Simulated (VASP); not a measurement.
# ZrSc (P-6m2) in VASP: a series of runs

The runs below take ZrSc through single point, with r2SCAN.

All numbers are computed with VASP 6.6.1; they aren't measurements. Logs are shortened: lines on timing, memory, paths and dates and some standing lists are left out, and cuts for length are marked.

**1. The cell of the first run**

The structure is hexagonal, space group P-6m2 (No. 187). The conventional cell has a = 3.283 Å, b = 3.283 Å, c = 5.155 Å, α = 90.00°, β = 90.00°, γ = 120.00°. Zr (site symmetry -6m2) has 6 Sc at 3.20 Å and 6 Zr at 3.28 Å within 4.2 Å. Sc (site symmetry -6m2) has 6 Zr at 3.20 Å and 6 Sc at 3.28 Å within 4.2 Å.

**2. Single point, r2SCAN, collinear spin**

The input, POSCAR:

```
ZrSc
1.0
    3.2828456728      0.0000000000      0.0000000000
   -1.6414228364      2.8430277493      0.0000000000
    0.0000000000      0.0000000000      5.1550053600
Zr Sc
1 1
Direct
    0.6666666667      0.3333333333      0.0000000000
    0.0000000000      0.0000000000      0.5000000000
```

The input, INCAR.step1:

```
  ALGO = Normal
  EDIFF = 1E-4
  ENCUT = 520
  GGA = PE
  ISMEAR = -1
  ISPIN = 2
  LASPH = True
  LCHARG = False
  LMAXMIX = 4
  LREAL = False
  LWAVE = True
  MAGMOM = 1 1
  NBANDS = 22
  NELM = 150
  PREC = Accurate
  SIGMA = 0.05
```

The input, INCAR.step2:

```
  ALGO = Normal
  EDIFF = 1E-6
  ENCUT = 520
  ISIF = 2
  ISMEAR = -1
  ISPIN = 2
  ISTART = 1
  LASPH = True
  LCHARG = True
  LELF = True
  LMAXMIX = 4
  LMIXTAU = True
  LORBIT = 11
  LREAL = False
  LVHAR = True
  LWAVE = False
  MAGMOM = 1 1
  METAGGA = R2SCAN
  NBANDS = 22
  NELM = 150
  PREC = Accurate
  SIGMA = 0.05
```

The input, KPOINTS:

```
k-points
0
Gamma
  10 10 6
```

Potentials or basis: VASP PAW PBE potentials, release 64 (Zr_sv, Sc_sv).

Command:

```console
> cat potpaw_PBE.64/Zr_sv/POTCAR potpaw_PBE.64/Sc_sv/POTCAR > POTCAR
> cp INCAR.step1 INCAR
> mpirun -np 1 vasp_std > vasp.out
> cp INCAR.step2 INCAR
> mpirun -np 1 vasp_std > vasp.out
```

OUTCAR:

```text
EDIFF = 1E-6
   ENCUT = 520
   ISIF = 2
   ISMEAR = -1
   ISPIN = 2
   ISTART = 1
   LASPH = True
   LORBIT = 11
   LREAL = False
   METAGGA = R2SCAN
   NELM = 150
   PREC = Accurate

 ion  position               nearest neighbor table
   1  0.667  0.333  0.000-   2 3.20   2 3.20   2 3.20   2 3.20   2 3.20   2 3.20
   2  0.000  0.000  0.500-   1 3.20   1 3.20   1 3.20   1 3.20   1 3.20   1 3.20

  LATTYP: Found a hexagonal cell.
 ALAT       =     3.2828456728
 C/A-ratio  =     1.5702856222

  Lattice vectors:

 A1 = (   3.2828456728,   0.0000000000,   0.0000000000)
 A2 = (  -1.6414228364,   2.8430277493,   0.0000000000)
 A3 = (   0.0000000000,   0.0000000000,   5.1550053600)

Analysis of symmetry for initial positions (statically):
=====================================================================
 Subroutine PRICEL returns:
 Original cell was already a primitive cell.

 Routine SETGRP: Setting up the symmetry group for a
 hexagonal supercell.

 Subroutine GETGRP returns: Found 12 space group operations
 (whereof 12 operations were pure point group operations)
 out of a pool of 24 trial point group operations.

The static configuration has the point symmetry D_3h.

Analysis of symmetry for dynamics (positions and initial velocities):
=====================================================================
 Subroutine PRICEL returns:
 Original cell was already a primitive cell.

 Routine SETGRP: Setting up the symmetry group for a
 hexagonal supercell.

 Subroutine GETGRP returns: Found 12 space group operations
 (whereof 12 operations were pure point group operations)
 out of a pool of 24 trial point group operations.

The dynamic configuration has the point symmetry D_3h.

Analysis of structural, dynamic, and magnetic symmetry:
=====================================================================
 Subroutine PRICEL returns:
 Original cell was already a primitive cell.

 Routine SETGRP: Setting up the symmetry group for a
 hexagonal supercell.

 Subroutine GETGRP returns: Found 12 space group operations
 (whereof 12 operations were pure point group operations)
 out of a pool of 24 trial point group operations.

The overall configuration has the point symmetry D_3h.

 Subroutine INISYM returns: Found 12 space group operations
 (whereof 12 operations are pure point group operations),
 and found     1 'primitive' translations

----------------------------------------------------------------------------------------

                                     Primitive cell

  volume of cell :      48.1128

  direct lattice vectors                    reciprocal lattice vectors
     3.282845673  0.000000000  0.000000000     0.304613771  0.175868843  0.000000000
    -1.641422836  2.843027749  0.000000000     0.000000000  0.351737685  0.000000000
     0.000000000  0.000000000  5.155005360     0.000000000  0.000000000  0.193986219

  length of vectors
     3.282845673  3.282845673  5.155005360     0.351737685  0.351737685  0.193986219

  position of ions in fractional coordinates (direct lattice)
     0.666666667  0.333333333  0.000000000
     0.000000000  0.000000000  0.500000000

  ion indices of the primitive-cell ions
   primitive index   ion index
                 1           1
                 2           2

----------------------------------------------------------------------------------------

 KPOINTS: k-points

Automatic generation of k-mesh.
 Grid dimensions read from file:
 generate k-points for:   10   10    6

 Generating k-lattice:

  Cartesian coordinates                     Fractional coordinates (reciprocal lattice)
     0.030461377  0.017586884  0.000000000     0.100000000  0.000000000  0.000000000
     0.000000000  0.035173769  0.000000000     0.000000000  0.100000000  0.000000000
     0.000000000  0.000000000  0.032331037     0.000000000  0.000000000  0.166666667

  Length of vectors
     0.035173769  0.035173769  0.032331037

  Shift w.r.t. Gamma in fractional coordinates (k-lattice)
     0.000000000  0.000000000  0.000000000

 Subroutine IBZKPT returns following result:
 ===========================================

 Found     56 irreducible k-points:

 Following reciprocal coordinates:
            Coordinates               Weight
  0.000000  0.000000  0.000000      1.000000
  0.100000  0.000000  0.000000      6.000000
  0.200000  0.000000  0.000000      6.000000
  0.300000  0.000000  0.000000      6.000000
  0.400000  0.000000  0.000000      6.000000
  0.500000  0.000000  0.000000      3.000000
[... 16 lines left out ...]
  0.300000  0.100000  0.166667     24.000000
  0.400000  0.100000  0.166667     24.000000
 [... further k-points ...]
   k-points           NKPTS =     56   k-points in BZ     NKDIM =     56   number of bands    NBANDS=     22
   number of dos      NEDOS =    301   number of ions     NIONS =      2
   total plane-waves  NPLWV =  23040
   dimension x,y,z NGX =    24 NGY =   24 NGZ =   40
   dimension x,y,z NGXF=    48 NGYF=   48 NGZF=   80
   ions per type =               1   1
   NGX,Y,Z   is equivalent  to a cutoff of  12.15, 12.15, 12.90 a.u.
   NGXF,Y,Z  is equivalent  to a cutoff of  24.31, 24.31, 25.80 a.u.
 SYSTEM =  unknown system
   PREC   = accura    normal or accurate (medium, high low for compatibility)
   ISTART =      1    job   : 0-new  1-cont  2-samecut
   ICHARG =      0    charge: 1-file 2-atom 10-const
   ISPIN  =      2    spin polarized calculation?
   LNONCOLLINEAR =      F non collinear calculations
   LSORBIT =      F    spin-orbit coupling
   LASPH  =      T    aspherical Exc in radial PAW
   ENCUT  =  520.0 eV  38.22 Ry    6.18 a.u.   6.10  6.10  9.58*2*pi/ulx,y,z
   NELM   =    150;   NELMIN=  2; NELMDL=  0     # of ELM steps
   EDIFF  = 0.1E-05   stopping-criterion for ELM
   LREAL  =      F    real-space projection
   EDIFFG = 0.1E-04   stopping-criterion for IOM
   NSW    =      0    number of steps for IOM
   IBRION =     -1    ionic relax: 0-MD 1-quasi-New 2-CG
   NFREE  =      0    steps in history (QN), initial steepest desc. (CG)
   ISIF   =      2    stress and relaxation
   ISYM   =      2    0-nonsym 1-usesym 2-fastsym
   POTIM  = 0.5000    time-step for ionic-motion
   TEBEG  =    0.0;   TEEND  =   0.0 temperature during run
   PSTRESS=    0.0 pullay stress
   NELECT =      23.0000    total number of electrons
   NUPDOWN=      -1.0000    fix difference up-down
   EMIN   =  10.00;   EMAX   =-10.00  energy-range for DOS
   EFERMI =   0.00;   METHOD = LEGACY
   ISMEAR =    -1;   SIGMA  =   0.05  broadening in eV -4-tet -1-fermi 0-gaus
   EFERMI_NEDOS =   21; number of points for ismear=-14 and -15
   IALGO  =     38    algorithm
   IMIX   =      4    mixing-type and parameters
     AMIX     =   0.40;   BMIX     =  1.00
     AMIX_MAG =   1.60;   BMIX_MAG =  1.00
  volume/ion in A,a.u.               =      24.06       162.34
  Fermi-wavevector in a.u.,A,eV,Ry     =   1.280061  2.418964 22.293898  1.638555
  Thomas-Fermi vector in A             =   2.412510
   LORBIT       =     11    0 simple, 1 ext, 2 COOP (PROOUT), +10 PAW based schemes
   METAGGA = R2SCAN    functional components
   LHFCALC =     F    Hartree Fock is set to
   AEXX    =    0.0000 exact exchange contribution
   IVDW    =     0    specifies the selected vdW correction
   LEPSILON=     F    determine dielectric tensor
   LRPA    =     F    only Hartree local field effects (RPA)
 spin polarized calculation
  energy-cutoff  :      520.00
  volume of cell :       48.11
 maximum number of plane-waves:      1312
   NGX = 13   NGY = 13   NGZ = 19

 number of electron      23.0000001 magnetization       0.0047639

 Free energy of the ion-electron system (eV)
  ---------------------------------------------------
  ext. energy  EPLUGINS =         0.00000000
  ---------------------------------------------------
  free energy    TOTEN  =       -34.11141716 eV

  energy without entropy =      -34.08720018  energy(sigma->0) =      -34.09930867

 E-fermi :   6.1396     XC(G=0): -11.2565

 val. band max:        6.1334303096   @ k =   0.5000   0.0000   0.5000
 cond. band min:       6.1410967803   @ k =   0.4000   0.0000   0.5000
 fundamental gap:      0.0076664707
 Fermi energy:         6.1395703993

 spin component 1

 k-point     1 :       0.0000    0.0000    0.0000
  band No.  band energies     occupation
      1     -45.2293      1.00000
      2     -44.2073      1.00000
      3     -22.9910      1.00000
      4     -22.7335      1.00000
      5     -22.7334      1.00000
      6     -21.5303      1.00000
[... 14 lines left out ...]
     21      14.8480      0.00000
     22      17.6603      0.00000

 k-point     2 :       0.1000    0.0000    0.0000
  band No.  band energies     occupation
      1     -45.2254      1.00000
      2     -44.2005      1.00000
      3     -22.9800      1.00000
      4     -22.7628      1.00000
      5     -22.7404      1.00000
      6     -21.5291      1.00000
[... 14 lines left out ...]
     21      14.8127      0.00000
     22      18.1810      0.00000

 k-point     3 :       0.2000    0.0000    0.0000
  band No.  band energies     occupation
      1     -45.2151      1.00000
      2     -44.1826      1.00000
      3     -22.9508      1.00000
      4     -22.8392      1.00000
      5     -22.7587      1.00000
      6     -21.5260      1.00000
[... 14 lines left out ...]
     21      14.6592      0.00000
     22      17.9181      0.00000
[... 476 lines left out ...]
 k-point    23 :       0.3000    0.1000    0.1667
  band No.  band energies     occupation
      1     -45.1949      1.00000
      2     -44.1479      1.00000
      3     -22.9775      1.00000
      4     -22.8936      1.00000
      5     -22.8062      1.00000
      6     -21.6688      1.00000
[... 14 lines left out ...]
     21      14.9311      0.00000
     22      16.1577      0.00000

 k-point    24 :       0.4000    0.1000    0.1667
  band No.  band energies     occupation
      1     -45.1879      1.00000
      2     -44.1352      1.00000
      3     -23.0254      1.00000
      4     -22.8788      1.00000
      5     -22.8222      1.00000
      6     -21.7620      1.00000
[... 14 lines left out ...]
     21      14.7071      0.00000
     22      15.6591      0.00000

 [... further k-points ...]

 spin component 2

 k-point     1 :       0.0000    0.0000    0.0000
  band No.  band energies     occupation
      1     -45.2272      1.00000
      2     -44.2071      1.00000
      3     -22.9897      1.00000
      4     -22.7311      1.00000
      5     -22.7310      1.00000
      6     -21.5303      1.00000
[... 14 lines left out ...]
     21      14.8485      0.00000
     22      17.6621      0.00000

 k-point     2 :       0.1000    0.0000    0.0000
  band No.  band energies     occupation
      1     -45.2232      1.00000
      2     -44.2003      1.00000
      3     -22.9786      1.00000
      4     -22.7604      1.00000
      5     -22.7380      1.00000
      6     -21.5291      1.00000
[... 14 lines left out ...]
     21      14.8134      0.00000
     22      18.1830      0.00000

 k-point     3 :       0.2000    0.0000    0.0000
  band No.  band energies     occupation
      1     -45.2129      1.00000
      2     -44.1823      1.00000
      3     -22.9495      1.00000
      4     -22.8367      1.00000
      5     -22.7563      1.00000
      6     -21.5261      1.00000
[... 14 lines left out ...]
     21      14.6602      0.00000
     22      17.9208      0.00000
[... 476 lines left out ...]
 k-point    23 :       0.3000    0.1000    0.1667
  band No.  band energies     occupation
      1     -45.1928      1.00000
      2     -44.1477      1.00000
      3     -22.9749      1.00000
      4     -22.8922      1.00000
      5     -22.8038      1.00000
      6     -21.6685      1.00000
[... 14 lines left out ...]
     21      14.9329      0.00000
     22      16.1595      0.00000

 k-point    24 :       0.4000    0.1000    0.1667
  band No.  band energies     occupation
      1     -45.1857      1.00000
      2     -44.1350      1.00000
      3     -23.0229      1.00000
      4     -22.8774      1.00000
      5     -22.8197      1.00000
      6     -21.7616      1.00000
[... 14 lines left out ...]
     21      14.7089      0.00000
     22      15.6606      0.00000

 [... further k-points ...]

------------------------ aborting loop because EDIFF is reached ----------------------------------------

  FORCE on cell =-STRESS in cart. coord.  units (eV):
  Direction    XX          YY          ZZ          XY          YZ          ZX
  --------------------------------------------------------------------------------------
  -------------------------------------------------------------------------------------
  Total       -0.0663170     -0.0663170     -0.0366493      0.0000000      0.0000000      0.0000000
  in kB       -2.2083847     -2.2083847     -1.2204366      0.0000000      0.0000000      0.0000000
  external PRESSURE =      -1.8790686 kB  Pullay stress =       0.0000000 kB

 VOLUME and BASIS-vectors are now :
 -----------------------------------------------------------------------------
  energy-cutoff  :      520.00
  volume of cell :       48.11
      direct lattice vectors                 reciprocal lattice vectors
     3.282845673  0.000000000  0.000000000     0.304613771  0.175868843  0.000000000
    -1.641422836  2.843027749  0.000000000     0.000000000  0.351737685  0.000000000
     0.000000000  0.000000000  5.155005360     0.000000000  0.000000000  0.193986219

 POSITION                                       TOTAL-FORCE (eV/Angst)
 -----------------------------------------------------------------------------------
      1.64142      0.94768      0.00000         0.000000     -0.000000      0.000000
      0.00000      0.00000      2.57750        -0.000000      0.000000      0.000000
 -----------------------------------------------------------------------------------
    total drift:                               -0.000000      0.000000      0.000000

  FREE ENERGIE OF THE ION-ELECTRON SYSTEM (eV)
  ---------------------------------------------------
  free  energy   TOTEN  =       -34.1114171640 eV

  energy  without entropy=      -34.0872001830  energy(sigma->0) =      -34.09930867

 total charge

# of ion       s       p       d       tot
------------------------------------------
    1        2.222   5.964   1.538   9.723
    2        2.266   6.126   0.987   9.379
--------------------------------------------------
tot          4.488  12.090   2.525  19.102

 magnetization (x)

# of ion       s       p       d       tot
------------------------------------------
    1       -0.000   0.000   0.000   0.000
    2        0.000   0.000   0.002   0.002
--------------------------------------------------
tot          0.000   0.000   0.002   0.003
```

Wall time 4.8 min (1 thread of Intel Xeon Platinum 8124M at 3.00GHz (Skylake/Cascade Lake), shared host); peak memory 0.25 GiB.

Results:

```
Free energy                                           : -34.1114 eV
Pressure                                              : -0.2 GPa
Net moment                                            : 0.00 μB per cell
Valence electrons inside the program's atomic spheres : Zr 9.72; Sc 9.38
```

Levels at points of the mesh, in eV from the Fermi level:
Spin up:
```csv
k point,band 8,band 9,band 10,band 11,band 12,band 13,band 14,band 15,band 16,band 17
"(0.00, 0.00, 0.00)",-27.33,-5.63,-2.37,0.86,1.44,1.44,1.86,2.24,2.24,2.61
"(0.50, 0.00, 0.00)",-27.47,-2.27,-1.50,-1.39,-0.41,1.28,1.36,2.03,4.29,4.99
"(0.00, 0.00, 0.50)",-27.33,-4.07,-3.73,0.24,1.15,1.24,1.24,1.67,1.67,3.84
"(0.50, 0.00, 0.50)",-27.47,-2.22,-2.18,-0.39,-0.01,1.39,1.60,2.58,2.70,4.34
```
Spin down:
```csv
k point,band 8,band 9,band 10,band 11,band 12,band 13,band 14,band 15,band 16,band 17
"(0.00, 0.00, 0.00)",-27.33,-5.62,-2.37,0.86,1.44,1.44,1.86,2.24,2.24,2.61
"(0.50, 0.00, 0.00)",-27.47,-2.27,-1.50,-1.39,-0.41,1.28,1.36,2.03,4.30,5.00
"(0.00, 0.00, 0.50)",-27.33,-4.07,-3.73,0.24,1.16,1.24,1.24,1.67,1.67,3.84
"(0.50, 0.00, 0.50)",-27.47,-2.21,-2.18,-0.39,-0.01,1.39,1.60,2.58,2.70,4.35
```

Caveat: the PAW data sets were made with another functional, which shifts forces and pressure a little.

[end of part 1 of 2]
